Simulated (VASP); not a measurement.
# Dynamics of BrF3 at finite temperature, part 3 of 4

Wanted: temperature, pressure and structure of BrF3 along a short trajectory. The start is a cell from a database of measured crystal structures.

VASP 6.6.1; PBEsol; plane waves and PAW (Br, F).

So far. Step 3 (Going on with the relaxation): The run ended after 38 ionic steps, 0.010 eV below its first step, once forces and stress met EDIFFG = -0.02.

### Step 4. Molecular dynamics

System of this step: BrF3. Symmetry: Cmc2_1, No. 36, orthorhombic system. Conventional cell: a = 5.559 Å, b = 7.781 Å, c = 6.075 Å, α = 90.00°, β = 90.00°, γ = 90.00°. Nearest to Br lie 2 F at 1.79 to 1.80 Å. Nearest to F lie 1 Br at 1.79 Å. F has 1 Br at 2.06 Å nearest. Nearest to F lie 1 Br at 1.80 Å. Farther neighbours and most contacts between anions are not listed.

Few k-points, a looser threshold and, at fixed cell, a modest cutoff make many steps affordable, at some cost in the accuracy of forces and more in that of pressure. The electronic smearing is set to the highest ionic temperature of the stage, and to no less than 300 K.

File INCAR:

```
SYSTEM = BrF3
PREC = Normal
ENCUT = 340
EDIFF = 1E-04
NELM = 120
ISMEAR = -1
SIGMA = 0.0259
LREAL = Auto
ALGO = VeryFast
GGA = PS
LWAVE = .FALSE.
LCHARG = .FALSE.
NCORE = 4
IBRION = 0
NSW = 250
POTIM = 1
TEBEG = 100
TEEND = 100
ISYM = 0
ISIF = 2
NELMIN = 4
MAXMIX = 40
NBLOCK = 1
RANDOM_SEED = 725464 0 0
NWRITE = 1
MDALGO = 4
NHC_NCHAINS = 3
NHC_PERIOD = 40
```

File POSCAR:

```
BrF3
1.0
    0.0000000000      7.7807234118      6.0754066047
    0.0000000000     -7.7807234118      6.0754066047
    5.5593924034      0.0000000000     -6.0754066047
Br F
8 24
Direct
    0.3873117586      0.5483866996      0.5000000000
    0.8873117586      0.0483866997      0.5000000000
    0.8873117586      0.5483866997      0.0000000000
    0.3873117586      0.0483866997      0.0000000000
    0.7983866996      0.6373117586      0.5000000000
    0.2983866997      0.1373117585      0.5000000000
    0.2983866997      0.6373117586      0.0000000000
    0.7983866997      0.1373117586      0.0000000000
    0.2040190037      0.4680298582      0.5000000000
    0.7040190037      0.9680298582      0.5000000000
    0.7040190037      0.4680298582      0.0000000000
    0.2040190037      0.9680298582      0.0000000000
    0.7180298582      0.4540190037      0.5000000000
    0.2180298582      0.9540190037      0.5000000000
    0.2180298582      0.4540190037      0.0000000000
    0.7180298582      0.9540190037      0.0000000000
    0.4167318122      0.3485024724      0.5000000000
    0.9167318122      0.8485024724      0.5000000000
    0.9167318122      0.3485024724      0.0000000000
    0.4167318122      0.8485024724      0.0000000000
    0.5985024724      0.6667318122      0.5000000000
    0.0985024724      0.1667318122      0.5000000000
    0.0985024724      0.6667318122      0.0000000000
    0.5985024724      0.1667318122      0.0000000000
    0.3480156198      0.7170027756      0.5000000000
    0.8480156198      0.2170027756      0.5000000000
    0.8480156198      0.7170027756      0.0000000000
    0.3480156198      0.2170027756      0.0000000000
    0.4670027756      0.0980156198      0.5000000000
    0.9670027756      0.5980156198      0.5000000000
    0.9670027756      0.0980156198      0.0000000000
    0.4670027756      0.5980156198      0.0000000000
```

File KPOINTS:

```
Automatic mesh
0
Gamma
1 1 1
0 0 0
```

The projector-augmented-wave data sets are Br and F (PBE family, release 64).

Launch:

```bash
mpirun -np 4 vasp_gam
```

The log of the run:

```text
[banner, memory and clock lines left out]
running    4 mpi-ranks, on    1 nodes
 distrk:  each k-point on    4 cores,    1 groups
 distr:  one band on    4 cores,    1 groups

 POSCAR found type information on POSCAR BrF
 POSCAR found :  2 types and      32 ions
 [... a notice as in an earlier step ...]

 LDA part: xc-table for (Slater+PW92), standard interpolation
 POSCAR, INCAR and KPOINTS ok, starting setup
 FFT: planning ... GRIDC
 FFT: planning ... GRID_SOFT
 FFT: planning ... GRID
 WAVECAR not read
 prediction of wavefunctions initialized - no I/O
 entering main loop
       N       E                     dE             d eps       ncg     rms          rms(c)
RMM:   1     0.428238682566E+04    0.42824E+04   -0.81309E+04   134   0.103E+03
RMM:   2     0.141890729662E+04   -0.28635E+04   -0.30434E+04   134   0.357E+02
RMM:   3     0.462735856058E+03   -0.95617E+03   -0.11506E+04   134   0.238E+02
RMM:   4     0.102384688627E+03   -0.36035E+03   -0.35749E+03   134   0.150E+02
RMM:   5    -0.331473728920E+02   -0.13553E+03   -0.11793E+03   134   0.807E+01
RMM:   6    -0.854218676218E+02   -0.52274E+02   -0.41052E+02   134   0.467E+01
RMM:   7    -0.102238477560E+03   -0.16817E+02   -0.15437E+02   134   0.259E+01
RMM:   8    -0.109036150298E+03   -0.67977E+01   -0.58760E+01   134   0.154E+01
RMM:   9    -0.112133017861E+03   -0.30969E+01   -0.28273E+01   282   0.887E+00
RMM:  10    -0.112764151648E+03   -0.63113E+00   -0.58096E+00   285   0.347E+00
RMM:  11    -0.112872247439E+03   -0.10810E+00   -0.70305E-01   282   0.145E+00
RMM:  12    -0.112896197806E+03   -0.23950E-01   -0.23263E-01   278   0.667E-01    0.677E+01
RMM:  13    -0.948086713122E+02    0.18088E+02   -0.47251E+01   467   0.152E+01    0.568E+01
RMM:  14    -0.928411143991E+02    0.19676E+01   -0.37311E+00   380   0.573E+00    0.283E+01
RMM:  15    -0.927099227354E+02    0.13119E+00   -0.10538E+00   294   0.305E+00    0.153E+00
RMM:  16    -0.926486558819E+02    0.61267E-01   -0.13680E-01   268   0.107E+00    0.602E-01
RMM:  17    -0.926462462626E+02    0.24096E-02   -0.24502E-02   268   0.432E-01    0.252E-01
RMM:  18    -0.926465786261E+02   -0.33236E-03   -0.17203E-03   252   0.111E-01    0.121E-01
RMM:  19    -0.926467927059E+02   -0.21408E-03   -0.43179E-04   209   0.546E-02    0.356E-02
RMM:  20    -0.926467967829E+02   -0.40770E-05   -0.77352E-05   157   0.192E-02
      1 T=   100. E= -.92246347E+02 F= -.92646797E+02 E0= -.92646797E+02  EK= 0.40045E+00 SP= -.14E-05 SK= 0.13E-05
 bond charge predicted
       N       E                     dE             d eps       ncg     rms          rms(c)
RMM:   1    -0.926383362336E+02    0.84565E-02   -0.21825E+00   268   0.463E+00    0.257E-01
RMM:   2    -0.926439581679E+02   -0.56219E-02   -0.82085E-02   268   0.107E+00    0.221E-01
RMM:   3    -0.926449772684E+02   -0.10191E-02   -0.10947E-02   268   0.287E-01    0.193E-01
RMM:   4    -0.926450896065E+02   -0.11234E-03   -0.17430E-03   240   0.103E-01    0.100E-01
RMM:   5    -0.926451583855E+02   -0.68779E-04   -0.45643E-04   202   0.490E-02
      2 T=    99. E= -.92246600E+02 F= -.92645158E+02 E0= -.92645158E+02  EK= 0.39856E+00 SP= -.13E-04 SK= 0.12E-04
[... from here on, the cycles between the ionic steps are left out ...]
      5 T=    95. E= -.92246791E+02 F= -.92627165E+02 E0= -.92627165E+02  EK= 0.38042E+00 SP= -.15E-03 SK= 0.11E-03
      9 T=    84. E= -.92246640E+02 F= -.92582258E+02 E0= -.92582258E+02  EK= 0.33610E+00 SP= -.93E-03 SK= 0.45E-03
     13 T=    72. E= -.92246397E+02 F= -.92533462E+02 E0= -.92533462E+02  EK= 0.28894E+00 SP= -.32E-02 SK= 0.13E-02
     17 T=    64. E= -.92246178E+02 F= -.92499681E+02 E0= -.92499681E+02  EK= 0.25816E+00 SP= -.79E-02 SK= 0.33E-02
     21 T=    62. E= -.92245986E+02 F= -.92485227E+02 E0= -.92485227E+02  EK= 0.24839E+00 SP= -.16E-01 SK= 0.67E-02
     25 T=    62. E= -.92245782E+02 F= -.92478007E+02 E0= -.92478007E+02  EK= 0.24793E+00 SP= -.27E-01 SK= 0.12E-01
     29 T=    60. E= -.92245539E+02 F= -.92461379E+02 E0= -.92461379E+02  EK= 0.24017E+00 SP= -.42E-01 SK= 0.18E-01
     33 T=    54. E= -.92245347E+02 F= -.92429891E+02 E0= -.92429891E+02  EK= 0.21902E+00 SP= -.61E-01 SK= 0.26E-01
     37 T=    48. E= -.92245215E+02 F= -.92394687E+02 E0= -.92394687E+02  EK= 0.19475E+00 SP= -.82E-01 SK= 0.37E-01
     41 T=    46. E= -.92245116E+02 F= -.92375012E+02 E0= -.92375012E+02  EK= 0.18619E+00 SP= -.11E+00 SK= 0.49E-01
     45 T=    51. E= -.92245012E+02 F= -.92383099E+02 E0= -.92383099E+02  EK= 0.20601E+00 SP= -.13E+00 SK= 0.61E-01
     49 T=    62. E= -.92244948E+02 F= -.92414182E+02 E0= -.92414182E+02  EK= 0.24979E+00 SP= -.15E+00 SK= 0.69E-01
     53 T=    74. E= -.92245011E+02 F= -.92449590E+02 E0= -.92449590E+02  EK= 0.29822E+00 SP= -.17E+00 SK= 0.71E-01
     57 T=    82. E= -.92245196E+02 F= -.92469096E+02 E0= -.92469096E+02  EK= 0.32981E+00 SP= -.18E+00 SK= 0.71E-01
     61 T=    83. E= -.92245382E+02 F= -.92463759E+02 E0= -.92463759E+02  EK= 0.33496E+00 SP= -.18E+00 SK= 0.68E-01
     65 T=    80. E= -.92245450E+02 F= -.92440976E+02 E0= -.92440976E+02  EK= 0.32127E+00 SP= -.19E+00 SK= 0.66E-01
     69 T=    77. E= -.92245445E+02 F= -.92418956E+02 E0= -.92418956E+02  EK= 0.30758E+00 SP= -.20E+00 SK= 0.64E-01
     73 T=    77. E= -.92245396E+02 F= -.92412067E+02 E0= -.92412067E+02  EK= 0.30908E+00 SP= -.20E+00 SK= 0.63E-01
     77 T=    81. E= -.92245331E+02 F= -.92418853E+02 E0= -.92418853E+02  EK= 0.32499E+00 SP= -.21E+00 SK= 0.61E-01
     81 T=    85. E= -.92245264E+02 F= -.92424010E+02 E0= -.92424010E+02  EK= 0.34017E+00 SP= -.22E+00 SK= 0.60E-01
     85 T=    84. E= -.92245208E+02 F= -.92412920E+02 E0= -.92412920E+02  EK= 0.33967E+00 SP= -.23E+00 SK= 0.58E-01
     89 T=    80. E= -.92245137E+02 F= -.92383087E+02 E0= -.92383087E+02  EK= 0.32053E+00 SP= -.24E+00 SK= 0.57E-01
     93 T=    73. E= -.92245039E+02 F= -.92344859E+02 E0= -.92344859E+02  EK= 0.29291E+00 SP= -.25E+00 SK= 0.57E-01
     97 T=    68. E= -.92244904E+02 F= -.92315052E+02 E0= -.92315052E+02  EK= 0.27383E+00 SP= -.26E+00 SK= 0.59E-01
    101 T=    69. E= -.92244711E+02 F= -.92307662E+02 E0= -.92307662E+02  EK= 0.27797E+00 SP= -.28E+00 SK= 0.61E-01
    105 T=    76. E= -.92244512E+02 F= -.92324522E+02 E0= -.92324522E+02  EK= 0.30795E+00 SP= -.29E+00 SK= 0.62E-01
    109 T=    87. E= -.92244323E+02 F= -.92353048E+02 E0= -.92353048E+02  EK= 0.35155E+00 SP= -.31E+00 SK= 0.62E-01
    113 T=    97. E= -.92244265E+02 F= -.92374450E+02 E0= -.92374450E+02  EK= 0.38918E+00 SP= -.32E+00 SK= 0.60E-01
    117 T=   101. E= -.92244359E+02 F= -.92375771E+02 E0= -.92375771E+02  EK= 0.40644E+00 SP= -.33E+00 SK= 0.57E-01
    121 T=   100. E= -.92244500E+02 F= -.92356792E+02 E0= -.92356792E+02  EK= 0.40204E+00 SP= -.34E+00 SK= 0.53E-01
    125 T=    96. E= -.92244616E+02 F= -.92328364E+02 E0= -.92328364E+02  EK= 0.38661E+00 SP= -.35E+00 SK= 0.50E-01
    129 T=    93. E= -.92244687E+02 F= -.92303312E+02 E0= -.92303312E+02  EK= 0.37339E+00 SP= -.36E+00 SK= 0.48E-01
    133 T=    92. E= -.92244760E+02 F= -.92286982E+02 E0= -.92286982E+02  EK= 0.36828E+00 SP= -.37E+00 SK= 0.46E-01
    137 T=    92. E= -.92244737E+02 F= -.92275798E+02 E0= -.92275798E+02  EK= 0.36824E+00 SP= -.38E+00 SK= 0.44E-01
    141 T=    91. E= -.92244755E+02 F= -.92264069E+02 E0= -.92264069E+02  EK= 0.36759E+00 SP= -.39E+00 SK= 0.42E-01
    145 T=    90. E= -.92244760E+02 F= -.92246316E+02 E0= -.92246316E+02  EK= 0.36086E+00 SP= -.40E+00 SK= 0.41E-01
    149 T=    86. E= -.92244756E+02 F= -.92218667E+02 E0= -.92218667E+02  EK= 0.34408E+00 SP= -.41E+00 SK= 0.39E-01
    153 T=    80. E= -.92244674E+02 F= -.92185007E+02 E0= -.92185007E+02  EK= 0.32116E+00 SP= -.42E+00 SK= 0.39E-01
    157 T=    76. E= -.92244546E+02 F= -.92158493E+02 E0= -.92158493E+02  EK= 0.30549E+00 SP= -.43E+00 SK= 0.39E-01
    161 T=    77. E= -.92244393E+02 F= -.92151890E+02 E0= -.92151890E+02  EK= 0.31036E+00 SP= -.44E+00 SK= 0.40E-01
    165 T=    84. E= -.92244260E+02 F= -.92165606E+02 E0= -.92165606E+02  EK= 0.33678E+00 SP= -.46E+00 SK= 0.41E-01
    169 T=    93. E= -.92244168E+02 F= -.92187507E+02 E0= -.92187507E+02  EK= 0.37272E+00 SP= -.47E+00 SK= 0.40E-01
    173 T=   100. E= -.92244149E+02 F= -.92202305E+02 E0= -.92202305E+02  EK= 0.40217E+00 SP= -.48E+00 SK= 0.38E-01
    177 T=   103. E= -.92244231E+02 F= -.92200889E+02 E0= -.92200889E+02  EK= 0.41489E+00 SP= -.49E+00 SK= 0.35E-01
    181 T=   102. E= -.92244379E+02 F= -.92183921E+02 E0= -.92183921E+02  EK= 0.41074E+00 SP= -.50E+00 SK= 0.32E-01
    185 T=    99. E= -.92244455E+02 F= -.92159442E+02 E0= -.92159442E+02  EK= 0.39774E+00 SP= -.51E+00 SK= 0.30E-01
    189 T=    97. E= -.92244458E+02 F= -.92141575E+02 E0= -.92141575E+02  EK= 0.39039E+00 SP= -.52E+00 SK= 0.27E-01
    193 T=   101. E= -.92244433E+02 F= -.92145142E+02 E0= -.92145142E+02  EK= 0.40407E+00 SP= -.53E+00 SK= 0.25E-01
    197 T=   109. E= -.92244482E+02 F= -.92170591E+02 E0= -.92170591E+02  EK= 0.43953E+00 SP= -.54E+00 SK= 0.23E-01
    201 T=   118. E= -.92244668E+02 F= -.92196057E+02 E0= -.92196057E+02  EK= 0.47438E+00 SP= -.54E+00 SK= 0.20E-01
    205 T=   121. E= -.92244865E+02 F= -.92197961E+02 E0= -.92197961E+02  EK= 0.48410E+00 SP= -.55E+00 SK= 0.16E-01
    209 T=   117. E= -.92245010E+02 F= -.92177861E+02 E0= -.92177861E+02  EK= 0.46968E+00 SP= -.55E+00 SK= 0.14E-01
    213 T=   114. E= -.92245079E+02 F= -.92159551E+02 E0= -.92159551E+02  EK= 0.45526E+00 SP= -.55E+00 SK= 0.12E-01
    217 T=   115. E= -.92245203E+02 F= -.92164688E+02 E0= -.92164688E+02  EK= 0.46287E+00 SP= -.55E+00 SK= 0.99E-02
    221 T=   123. E= -.92245515E+02 F= -.92195171E+02 E0= -.92195171E+02  EK= 0.49422E+00 SP= -.55E+00 SK= 0.85E-02
    225 T=   133. E= -.92245960E+02 F= -.92235022E+02 E0= -.92235022E+02  EK= 0.53247E+00 SP= -.55E+00 SK= 0.77E-02
    229 T=   139. E= -.92246562E+02 F= -.92263420E+02 E0= -.92263420E+02  EK= 0.55542E+00 SP= -.55E+00 SK= 0.81E-02
    233 T=   137. E= -.92247119E+02 F= -.92265788E+02 E0= -.92265788E+02  EK= 0.54792E+00 SP= -.54E+00 SK= 0.99E-02
    237 T=   127. E= -.92247411E+02 F= -.92236636E+02 E0= -.92236636E+02  EK= 0.50549E+00 SP= -.53E+00 SK= 0.12E-01
    241 T=   110. E= -.92247269E+02 F= -.92184228E+02 E0= -.92184228E+02  EK= 0.43892E+00 SP= -.52E+00 SK= 0.14E-01
    245 T=    95. E= -.92246869E+02 F= -.92137550E+02 E0= -.92137550E+02  EK= 0.37943E+00 SP= -.50E+00 SK= 0.13E-01
    249 T=    91. E= -.92246676E+02 F= -.92131350E+02 E0= -.92131350E+02  EK= 0.36192E+00 SP= -.49E+00 SK= 0.11E-01
Information: wavefunction orthogonal band  129  0.8686
 bond charge predicted
 prediction of wavefunctions
       N       E                     dE             d eps       ncg     rms          rms(c)
RMM:   1    -0.921373359524E+02   -0.59879E-02   -0.23211E-03   254   0.718E-02    0.130E-02
RMM:   2    -0.921373554027E+02   -0.19450E-04   -0.20420E-04   171   0.325E-02    0.588E-03
RMM:   3    -0.921373602921E+02   -0.48894E-05   -0.51243E-05   121   0.139E-02    0.528E-03
RMM:   4    -0.921373617050E+02   -0.14129E-05   -0.13939E-05    85   0.787E-03
    250 T=    91. E= -.92246681E+02 F= -.92137362E+02 E0= -.92137362E+02  EK= 0.36521E+00 SP= -.49E+00 SK= 0.11E-01
Information: wavefunction orthogonal band  133  0.8993
 bond charge predicted
 prediction of wavefunctions
 wavefunctions rotated
```

Wall time 6.7 min (4 MPI ranks of Intel Xeon 6975P-C (Granite Rapids), shared host); peak memory 0.68 GiB.

(Part 3 of 4 ends here.)

[Lines on the potential files, build, host, timing and source positions are cut from VASP's logs without a mark.]

[Logs are printed without paths, hosts, clocks, repeated set-up lines and the standing remarks that a program may print on its own settings, such as how far it seeks lower states.]

[Hosts, paths, dates, database ids (printed as entryN), source tags and the programs' standing remarks are cut or masked in the printed files.]

[Runs that stopped without an error message from VASP are left out.]
